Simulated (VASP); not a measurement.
Here is a VASP 6.6.1 calculation.

The input POSCAR:

```
ZnSe
1.0
    0.0000000000      2.8337995388      2.8337995388
    2.8337995388      0.0000000000      2.8337995388
    2.8337995388      2.8337995388      0.0000000000
Zn Se
1 1
Direct
    0.0000000000      0.0000000000      0.0000000000
    0.7500000000      0.7500000000      0.7500000000
```

INCAR.step1

```
  ALGO = Normal
  EDIFF = 1E-4
  ENCUT = 520
  GGA = PE
  ISMEAR = 0
  LASPH = True
  LCHARG = False
  LREAL = False
  LWAVE = True
  NBANDS = 16
  NELM = 100
  PREC = Accurate
  SIGMA = 0.05
```

File INCAR.step2:

```
  ALGO = Normal
  EDIFF = 1E-7
  ENCUT = 520
  ISIF = 2
  ISMEAR = 0
  ISTART = 1
  IVDW = 12
  LASPH = True
  LCHARG = False
  LMIXTAU = True
  LREAL = False
  LWAVE = False
  METAGGA = R2SCAN
  NBANDS = 16
  NELM = 100
  PREC = Accurate
  SIGMA = 0.05
  VDW_A1 = 0.49484001
  VDW_A2 = 5.73083694
  VDW_S6 = 1.0
  VDW_S8 = 0.78981345
```

The input KPOINTS:

```
k-points
0
Gamma
  8 8 8
```

Potentials or basis: VASP PAW PBE potentials, release 64 (Zn, Se).

Launch:

```console
$ cat potpaw_PBE.64/Zn/POTCAR potpaw_PBE.64/Se/POTCAR > POTCAR
$ cp INCAR.step1 INCAR
$ mpirun -np 1 vasp_std > vasp.out
$ cp INCAR.step2 INCAR
$ mpirun -np 1 vasp_std > vasp.out
```

**Question.** Estimate the band gap on the k mesh.

**Answer.** 1.87 eV.

**Question.** What does it give for the dispersion energy per atom?

**Answer.** -0.153 eV.

**Question.** What does it give for the pressure?

**Answer.** -1.0 GPa.

Caveat: three body term missing; the PAW data sets were made with another functional, which shifts forces and pressure a little. r2SCAN opens gaps a little over a GGA but as a rule still falls short of measured ones.

The r2SCAN+D3(BJ) single point behind this (2 atoms in its input) took 93 s (wall time) on one MPI rank of Intel Xeon Platinum 8488C (Sapphire Rapids). The host was shared with other jobs, which can slow a run.
